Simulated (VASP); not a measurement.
An input for VASP 6.6.1 (CaCuO3):

INCAR

```
ALGO = Normal
EDIFF = 1E-5
ENCUT = 900
GGA = PE
ISIF = 2
ISMEAR = -5
LASPH = True
LCHARG = False
LMAXMIX = 4
LREAL = False
LWAVE = True
NBANDS = 28
NELM = 80
PREC = Accurate
SIGMA = 0.05
```

File KPOINTS:

```
k-points
0
Gamma
  1 1 1
```

The input POSCAR:

```
CaCuO3
1.0
    3.8036360000      0.0000000000      0.0000000000
    0.0000000000      3.8036360000      0.0000000000
    0.0000000000      0.0000000000      3.8036360000
Cu Ca O
1 1 3
Cartesian
   -0.0574577254     -0.0840831774      0.0247084195
    1.8310969959      2.0415407648      1.8958272733
    0.1031203756      0.0248643685      1.8753332825
    0.0728966839      1.9023771345     -0.0332095459
    1.8405680495      0.0584847071      0.0355906221
```

Potentials or basis: VASP PAW PBE potentials, release 64 (Cu, Ca_sv, O_h).

Launch:

```sh
$ cat potpaw_PBE.64/Cu/POTCAR potpaw_PBE.64/Ca_sv/POTCAR potpaw_PBE.64/O_h/POTCAR > POTCAR
$ mpirun -np 1 vasp_std > vasp.out
```

Task: What does the program do with it?

Result: The run stopped without a result. It printed:

OUTCAR:

```text
EDIFF = 1E-5
   ENCUT = 900
   GGA = PE
   ISIF = 2
   ISMEAR = -5
   LASPH = True
   LREAL = False
   NELM = 80
   PREC = Accurate

[... 100 lines left out ...]
|     EEEEEEE  RRRRRR   RRRRRR   OOOOOOO  RRRRRR      ###     ###     ###     |
|     E        R     R  R     R  O     O  R     R     ###     ###     ###     |
|     E        R     R  R     R  O     O  R     R     ###     ###     ###     |
|     EEEEE    RRRRRR   RRRRRR   O     O  RRRRRR       #       #       #      |
|     E        R   R    R   R    O     O  R   R                               |
|     E        R    R   R    R   O     O  R    R      ###     ###     ###     |
|     EEEEEEE  R     R  R     R  OOOOOOO  R     R     ###     ###     ###     |
|                                                                             |
|     IBZKPT: tetrahedron method fails for NKPT<4. NKPT = 1                   |
|                                                                             |
|       ---->  I REFUSE TO CONTINUE WITH THIS SICK JOB ... BYE!!! <----       |
|                                                                             |
 -----------------------------------------------------------------------------
```

On the terminal:

```text
POSCAR found type information on POSCAR CuCaO
 POSCAR found :  3 types and       5 ions
[... 17 lines left out ...]

1
```

Timing: the VASP run behind this (5 atoms in its input) lasted 1.9 s of wall time on one MPI rank of AMD EPYC 9R14 (Zen 4). The host was shared, so the time is rough.
